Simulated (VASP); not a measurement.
# Lu3Al (Pm-3m) in VASP: a series of runs

The runs below take Lu3Al through single point, with LDA.

All numbers are computed with VASP 6.6.1; they aren't measurements. Logs are shortened: lines on timing, memory, paths and dates and some standing lists are left out, and cuts for length are marked.

## (1) The cell of the first run

It takes space group Pm-3m (No. 221, cubic). The conventional cell has a = 4.434 Å, b = 4.434 Å, c = 4.434 Å, α = 90.00°, β = 90.00°, γ = 90.00°. Within 4.1 Å of Lu (site symmetry 4/mmm) lie 8 Lu at 3.13 Å and 4 Al at 3.13 Å. Within 4.1 Å of Al (site symmetry m-3m) lie 12 Lu at 3.13 Å.

## (2) Single point, LDA

File INCAR:

```
ALGO = Normal
EDIFF = 1E-6
ENCUT = 520
GGA = CA
ISIF = 2
ISMEAR = 1
LASPH = True
LCHARG = False
LREAL = False
LWAVE = False
NBANDS = 47
NELM = 60
PREC = Accurate
SIGMA = 0.1
```

File KPOINTS:

```
k-points
0
Gamma
  5 5 5
```

File POSCAR:

```
Lu3Al
1.0
    4.4335487079      0.0000000000      0.0000000000
    0.0000000000      4.4335487079      0.0000000000
    0.0000000000      0.0000000000      4.4335487079
Lu Al
3 1
Direct
    0.0000000000      0.5000000000      0.5000000000
    0.5000000000      0.0000000000      0.5000000000
    0.5000000000      0.5000000000      0.0000000000
    0.0000000000      0.0000000000      0.0000000000
```

Potentials or basis: VASP PAW PBE potentials, release 64 (Lu, Al).

Launch:

```console
$ cat potpaw_PBE.64/Lu/POTCAR potpaw_PBE.64/Al/POTCAR > POTCAR
$ mpirun -np 1 vasp_std > vasp.out
```

OUTCAR:

```text
EDIFF = 1E-6
   ENCUT = 520
   GGA = CA
   ISIF = 2
   ISMEAR = 1
   LASPH = True
   LREAL = False
   NELM = 60
   PREC = Accurate

 ion  position               nearest neighbor table
   1  0.000  0.500  0.500-   2 3.13   3 3.13   4 3.13   3 3.13   4 3.13   2 3.13   4 3.13   4 3.13
                             2 3.13   3 3.13   3 3.13   2 3.13
   2  0.500  0.000  0.500-   1 3.13   3 3.13   4 3.13   3 3.13   4 3.13   1 3.13   3 3.13   3 3.13
                             1 3.13   4 3.13   4 3.13   1 3.13
   3  0.500  0.500  0.000-   1 3.13   2 3.13   4 3.13   1 3.13   2 3.13   2 3.13   4 3.13   2 3.13
                             1 3.13   4 3.13   1 3.13   4 3.13
   4  0.000  0.000  0.000-   1 3.13   2 3.13   3 3.13   1 3.13   2 3.13   1 3.13   3 3.13   1 3.13
                             2 3.13   3 3.13   2 3.13   3 3.13

  LATTYP: Found a simple cubic cell.
 ALAT       =     4.4335487079

  Lattice vectors:

 A1 = (   4.4335487079,   0.0000000000,   0.0000000000)
 A2 = (   0.0000000000,   4.4335487079,   0.0000000000)
 A3 = (   0.0000000000,   0.0000000000,   4.4335487079)

Analysis of symmetry for initial positions (statically):
=====================================================================
 Subroutine PRICEL returns:
 Original cell was already a primitive cell.

 Routine SETGRP: Setting up the symmetry group for a
 simple cubic supercell.

 Subroutine GETGRP returns: Found 48 space group operations
 (whereof 48 operations were pure point group operations)
 out of a pool of 48 trial point group operations.

The static configuration has the point symmetry O_h .

Analysis of symmetry for dynamics (positions and initial velocities):
=====================================================================
 Subroutine PRICEL returns:
 Original cell was already a primitive cell.

 Routine SETGRP: Setting up the symmetry group for a
 simple cubic supercell.

 Subroutine GETGRP returns: Found 48 space group operations
 (whereof 48 operations were pure point group operations)
 out of a pool of 48 trial point group operations.

The dynamic configuration has the point symmetry O_h .

 Subroutine INISYM returns: Found 48 space group operations
 (whereof 48 operations are pure point group operations),
 and found     1 'primitive' translations

----------------------------------------------------------------------------------------

                                     Primitive cell

  volume of cell :      87.1474

  direct lattice vectors                    reciprocal lattice vectors
     4.433548708  0.000000000  0.000000000     0.225552952  0.000000000  0.000000000
     0.000000000  4.433548708  0.000000000     0.000000000  0.225552952  0.000000000
     0.000000000  0.000000000  4.433548708     0.000000000  0.000000000  0.225552952

  length of vectors
     4.433548708  4.433548708  4.433548708     0.225552952  0.225552952  0.225552952

  position of ions in fractional coordinates (direct lattice)
     0.000000000  0.500000000  0.500000000
     0.500000000  0.000000000  0.500000000
     0.500000000  0.500000000  0.000000000
     0.000000000  0.000000000  0.000000000

  ion indices of the primitive-cell ions
   primitive index   ion index
                 1           1
                 2           2
                 3           3
                 4           4

----------------------------------------------------------------------------------------

 KPOINTS: k-points

Automatic generation of k-mesh.
 Grid dimensions read from file:
 generate k-points for:    5    5    5

 Generating k-lattice:

  Cartesian coordinates                     Fractional coordinates (reciprocal lattice)
     0.045110590  0.000000000  0.000000000     0.200000000  0.000000000  0.000000000
     0.000000000  0.045110590  0.000000000     0.000000000  0.200000000  0.000000000
     0.000000000  0.000000000  0.045110590     0.000000000  0.000000000  0.200000000

  Length of vectors
     0.045110590  0.045110590  0.045110590

  Shift w.r.t. Gamma in fractional coordinates (k-lattice)
     0.000000000  0.000000000  0.000000000

 Subroutine IBZKPT returns following result:
 ===========================================

 Found     10 irreducible k-points:

 Following reciprocal coordinates:
            Coordinates               Weight
  0.000000  0.000000  0.000000      1.000000
  0.200000  0.000000  0.000000      6.000000
  0.400000  0.000000  0.000000      6.000000
  0.200000  0.200000  0.000000     12.000000
  0.400000  0.200000  0.000000     24.000000
  0.400000  0.400000  0.000000     12.000000
  0.200000  0.200000  0.200000      8.000000
  0.400000  0.200000  0.200000     24.000000
  0.400000  0.400000  0.200000     24.000000
  0.400000  0.400000  0.400000      8.000000
   k-points           NKPTS =     10   k-points in BZ     NKDIM =     10   number of bands    NBANDS=     47
   number of dos      NEDOS =    301   number of ions     NIONS =      4
   total plane-waves  NPLWV =  46656
   dimension x,y,z NGX =    36 NGY =   36 NGZ =   36
   dimension x,y,z NGXF=    72 NGYF=   72 NGZF=   72
   ions per type =               3   1
   NGX,Y,Z   is equivalent  to a cutoff of  13.50, 13.50, 13.50 a.u.
   NGXF,Y,Z  is equivalent  to a cutoff of  27.00, 27.00, 27.00 a.u.
 SYSTEM =  unknown system
   PREC   = accura    normal or accurate (medium, high low for compatibility)
   ISTART =      0    job   : 0-new  1-cont  2-samecut
   ICHARG =      2    charge: 1-file 2-atom 10-const
   ISPIN  =      1    spin polarized calculation?
   LNONCOLLINEAR =      F non collinear calculations
   LSORBIT =      F    spin-orbit coupling
   LASPH  =      T    aspherical Exc in radial PAW
   ENCUT  =  520.0 eV  38.22 Ry    6.18 a.u.   8.24  8.24  8.24*2*pi/ulx,y,z
   NELM   =     60;   NELMIN=  2; NELMDL= -5     # of ELM steps
   EDIFF  = 0.1E-05   stopping-criterion for ELM
   LREAL  =      F    real-space projection
   EDIFFG = 0.1E-04   stopping-criterion for IOM
   NSW    =      0    number of steps for IOM
   IBRION =     -1    ionic relax: 0-MD 1-quasi-New 2-CG
   NFREE  =      0    steps in history (QN), initial steepest desc. (CG)
   ISIF   =      2    stress and relaxation
   ISYM   =      2    0-nonsym 1-usesym 2-fastsym
   POTIM  = 0.5000    time-step for ionic-motion
   TEBEG  =    0.0;   TEEND  =   0.0 temperature during run
   PSTRESS=    0.0 pullay stress
   NELECT =      78.0000    total number of electrons
   NUPDOWN=      -1.0000    fix difference up-down
   EMIN   =  10.00;   EMAX   =-10.00  energy-range for DOS
   EFERMI =   0.00;   METHOD = LEGACY
   ISMEAR =     1;   SIGMA  =   0.10  broadening in eV -4-tet -1-fermi 0-gaus
   EFERMI_NEDOS =   21; number of points for ismear=-14 and -15
   IALGO  =     38    algorithm
   IMIX   =      4    mixing-type and parameters
     AMIX     =   0.40;   BMIX     =  1.00
     AMIX_MAG =   1.60;   BMIX_MAG =  1.00
  volume/ion in A,a.u.               =      21.79       147.02
  Fermi-wavevector in a.u.,A,eV,Ry     =   1.577690  2.981401 33.866320  2.489104
  Thomas-Fermi vector in A             =   2.678334
   LORBIT       =      0    0 simple, 1 ext, 2 COOP (PROOUT), +10 PAW based schemes
   GGA     = CA    functional components
   LHFCALC =     F    Hartree Fock is set to
   AEXX    =    0.0000 exact exchange contribution
   IVDW    =     0    specifies the selected vdW correction
   LEPSILON=     F    determine dielectric tensor
   LRPA    =     F    only Hartree local field effects (RPA)
 non-spin polarized calculation
 Methfessel and Paxton  Order N= 1 SIGMA  =   0.10
  energy-cutoff  :      520.00
  volume of cell :       87.15
 maximum number of plane-waves:      2356
 NGX is ok and might be reduce to    36
   NGX = 17   NGY = 17   NGZ = 17

 number of electron      77.9999956 magnetization

 Free energy of the ion-electron system (eV)
  ---------------------------------------------------
  ext. energy  EPLUGINS =         0.00000000
  ---------------------------------------------------
  free energy    TOTEN  =       -20.55573073 eV

  energy without entropy =      -20.55964499  energy(sigma->0) =      -20.55703548

 E-fermi :   3.5732     XC(G=0): -11.7490

 val. band max:        3.5304657807   @ k =   0.2000   0.2000   0.0000
 cond. band min:       3.6247881493   @ k =   0.4000   0.0000   0.0000
 fundamental gap:      0.0943223686
 Fermi energy:         3.5732273631

 k-point     1 :       0.0000    0.0000    0.0000
  band No.  band energies     occupation
      1     -51.9836      2.00000
      2     -51.8722      2.00000
      3     -51.8722      2.00000
      4     -23.2819      2.00000
      5     -23.2819      2.00000
      6     -23.2819      2.00000
[... 39 lines left out ...]
     46       7.4180      0.00000
     47       9.2079      0.00000

 k-point     2 :       0.2000    0.0000    0.0000
  band No.  band energies     occupation
      1     -51.9743      2.00000
      2     -51.8815      2.00000
      3     -51.8721      2.00000
      4     -23.2382      2.00000
      5     -23.2382      2.00000
      6     -23.2143      2.00000
[... 39 lines left out ...]
     46       7.9121      0.00000
     47       8.6396      0.00000

 k-point     3 :       0.4000    0.0000    0.0000
  band No.  band energies     occupation
      1     -51.9525      2.00000
      2     -51.9032      2.00000
      3     -51.8720      2.00000
      4     -23.1473      2.00000
      5     -23.1473      2.00000
      6     -23.0271      2.00000
[... 39 lines left out ...]
     46       7.6555      0.00000
     47       7.6563      0.00000

 k-point     4 :       0.2000    0.2000    0.0000
  band No.  band energies     occupation
      1     -51.9656      2.00000
      2     -51.8850      2.00000
      3     -51.8772      2.00000
      4     -23.2700      2.00000
      5     -23.1928      2.00000
      6     -23.0956      2.00000
[... 239 lines left out ...]
     46       7.5377      0.00000
     47       7.8553      0.00000

 k-point     9 :       0.4000    0.4000    0.2000
  band No.  band energies     occupation
      1     -51.9240      2.00000
      2     -51.9054      2.00000
      3     -51.8975      2.00000
      4     -23.3930      2.00000
      5     -23.1591      2.00000
      6     -23.0314      2.00000
[... 39 lines left out ...]
     46       7.0906      0.00000
     47       7.3888      0.00000

 k-point    10 :       0.4000    0.4000    0.4000
  band No.  band energies     occupation
      1     -51.9159      2.00000
      2     -51.9053      2.00000
      3     -51.9053      2.00000
      4     -23.5337      2.00000
      5     -23.1622      2.00000
      6     -23.1545      2.00000
[... 39 lines left out ...]
     46       7.1454      0.00000
     47       7.1454      0.00000

------------------------ aborting loop because EDIFF is reached ----------------------------------------

  FORCE on cell =-STRESS in cart. coord.  units (eV):
  Direction    XX          YY          ZZ          XY          YZ          ZX
  --------------------------------------------------------------------------------------
  -------------------------------------------------------------------------------------
  Total        1.8098424      1.8098424      1.8098424      0.0000000     -0.0000000      0.0000000
  in kB       33.2733785     33.2733785     33.2733785      0.0000000     -0.0000000      0.0000000
  external PRESSURE =      33.2733785 kB  Pullay stress =       0.0000000 kB

 VOLUME and BASIS-vectors are now :
 -----------------------------------------------------------------------------
  energy-cutoff  :      520.00
  volume of cell :       87.15
      direct lattice vectors                 reciprocal lattice vectors
     4.433548708  0.000000000  0.000000000     0.225552952  0.000000000  0.000000000
     0.000000000  4.433548708  0.000000000     0.000000000  0.225552952  0.000000000
     0.000000000  0.000000000  4.433548708     0.000000000  0.000000000  0.225552952

 POSITION                                       TOTAL-FORCE (eV/Angst)
 -----------------------------------------------------------------------------------
      0.00000      2.21677      2.21677         0.000000      0.000000      0.000000
      2.21677      0.00000      2.21677         0.000000      0.000000      0.000000
      2.21677      2.21677      0.00000         0.000000      0.000000      0.000000
      0.00000      0.00000      0.00000         0.000000      0.000000      0.000000
 -----------------------------------------------------------------------------------
    total drift:                                0.000000      0.000000      0.000000

  FREE ENERGIE OF THE ION-ELECTRON SYSTEM (eV)
  ---------------------------------------------------
  free  energy   TOTEN  =       -20.5557307257 eV

  energy  without entropy=      -20.5596449887  energy(sigma->0) =      -20.55703548
```

Run time: 57 s. Hardware: 1 thread of Intel Xeon 8259CL, shared host; peak memory 0.19 GiB.

Results:

```
Free energy            : -20.5557 eV
Pressure               : 3.3 GPa
Band gap on the k mesh : zero (bands 39 and 40 overlap by 0.81 eV)
```

Caveat: the cell stands under pressure; the PAW data sets were made with another functional, which shifts forces and pressure a little; spin-orbit coupling is left out, which moves the levels of the heavy elements.

## (3) Single point, LDA

This run uses another cell than the first one, of 22.78 Å³/atom.

File INCAR:

```
SYSTEM = Lu3Al
ALGO = Normal
EDIFF = 1E-6
ENCUT = 520
GGA = CA
ISIF = 2
ISMEAR = 1
LASPH = .True.
LCHARG = .True.
LELF = .True.
LREAL = .False.
LVHAR = .True.
LWAVE = .False.
NBANDS = 47
NELM = 60
PREC = Accurate
SIGMA = 0.1
```

File KPOINTS:

```
k-points
0
Gamma
  5 5 5
  0 0 0
```

File POSCAR:

```
Lu3Al
1.0
    4.4997308339      0.0000000000      0.0000000000
    0.0000000000      4.4997308339      0.0000000000
    0.0000000000      0.0000000000      4.4997308339
Lu Al
3 1
Direct
    0.0000000000      0.5000000000      0.5000000000
    0.5000000000      0.0000000000      0.5000000000
    0.5000000000      0.5000000000      0.0000000000
    0.0000000000      0.0000000000      0.0000000000
```

Potentials or basis: VASP PAW PBE potentials, release 64 (Lu, Al).

Launch:

```console
$ cat potpaw_PBE.64/Lu/POTCAR potpaw_PBE.64/Al/POTCAR > POTCAR
$ mpirun -np 1 vasp_std > vasp.out
```

Run time: 59 s. Hardware: 1 thread of Intel Xeon 8259CL, shared host; peak memory 0.19 GiB.

The run converged. Its results:

| Quantity | Value |
| --- | --- |
| Free energy | -20.5995 eV |
| Pressure | 0.2 GPa |
| Band gap on the k mesh | zero (bands 39 and 40 overlap by 0.74 eV) |

Levels at points of the mesh, in eV from the Fermi level:
```tsv
k point	band 37	band 38	band 39	band 40	band 41	band 42
(0.00, 0.00, 0.00)	-1.52	-0.65	-0.65	-0.65	1.00	1.00
```

Caveat: the PAW data sets were made with another functional, which shifts forces and pressure a little; spin-orbit coupling is left out, which moves the levels of the heavy elements.

## (4) Single point, LDA

This run uses another cell than the first one, of 23.77 Å³/atom.

File INCAR:

```
SYSTEM = Lu3Al
PREC = Accurate ; ENCUT = 520
EDIFF = 1E-6 ; ISMEAR = 1
SIGMA = 0.1 ; LREAL = .False.
LASPH = .True. ; NELM = 60
ALGO = Normal ; ISIF = 2
LWAVE = .False. ; LCHARG = .False.
GGA = CA ; NBANDS = 47
```

File KPOINTS:

```
regular mesh
0
Gamma
  5 5 5
  0 0 0
```

File POSCAR:

```
Lu3Al
1.0
    4.5640213890      0.0000000000      0.0000000000
    0.0000000000      4.5640213890      0.0000000000
    0.0000000000      0.0000000000      4.5640213890
Lu Al
3 1
Direct
    0.0000000000      0.5000000000      0.5000000000
    0.5000000000      0.0000000000      0.5000000000
    0.5000000000      0.5000000000      0.0000000000
    0.0000000000      0.0000000000      0.0000000000
```

Launch:

```console
$ cat potpaw_PBE.64/Lu/POTCAR potpaw_PBE.64/Al/POTCAR > POTCAR
$ mpirun -np 1 vasp_std > vasp.out
```

It took 54 s on 1 thread of Intel Xeon 8259CL, shared host; peak memory 0.19 GiB.

The run converged. Its results:

```
Free energy            : -20.5726 eV
Pressure               : -2.4 GPa
Band gap on the k mesh : zero (bands 39 and 40 overlap by 0.68 eV)
```

Levels at points of the mesh, in eV from the Fermi level:
```tsv
k point	band 35	band 36	band 37	band 38	band 39	band 40	band 41	band 42	band 43	band 44
(0.00, 0.00, 0.00)	-3.26	-1.45	-1.45	-0.59	-0.59	-0.59	0.87	0.87	0.87	3.59
```

Caveat: the PAW data sets were made with another functional, which shifts forces and pressure a little; spin-orbit coupling is left out, which moves the levels of the heavy elements.

## (5) Single point, LDA

This run uses another cell than the first one, of 24.76 Å³/atom.

File INCAR:

```
  PREC = Accurate
  ENCUT = 520
  EDIFF = 1E-7
  ISMEAR = 1
  SIGMA = 0.1
  LREAL = F
  LASPH = T
  NELM = 100
  ALGO = Normal
  ISIF = 2
  LWAVE = F
  LCHARG = F
  GGA = CA
  NBANDS = 47
```

File KPOINTS:

```
Automatic mesh
0
Gamma
  5 5 5
```

File POSCAR:

```
Lu3Al
1.0
    4.6265500000      0.0000000000      0.0000000000
    0.0000000000      4.6265500000      0.0000000000
    0.0000000000      0.0000000000      4.6265500000
Lu Al
3 1
Direct
    0.0000000000      0.5000000000      0.5000000000
    0.5000000000      0.0000000000      0.5000000000
    0.5000000000      0.5000000000      0.0000000000
    0.0000000000      0.0000000000      0.0000000000
```

Launch:

```console
$ cat potpaw_PBE.64/Lu/POTCAR potpaw_PBE.64/Al/POTCAR > POTCAR
$ mpirun -np 1 vasp_std > vasp.out
```

Run time: 57 s. Hardware: 1 thread of Intel Xeon 8259CL, shared host; peak memory 0.19 GiB.

It converged, with:

- Free energy: -20.4888 eV
- Pressure: -4.4 GPa
- Band gap on the k mesh: zero (bands 39 and 40 overlap by 0.64 eV)

Levels at points of the mesh, in eV from the Fermi level:
| k point | band 37 | band 38 | band 39 | band 40 | band 41 | band 42 |
| --- | --- | --- | --- | --- | --- | --- |
| (0.00, 0.00, 0.00) | -1.38 | -0.53 | -0.53 | -0.53 | 0.77 | 0.77 |

Caveat: the cell stands under tension; the PAW data sets were made with another functional, which shifts forces and pressure a little; spin-orbit coupling is left out, which moves the levels of the heavy elements.

(Part 1 of 2 ends here.)
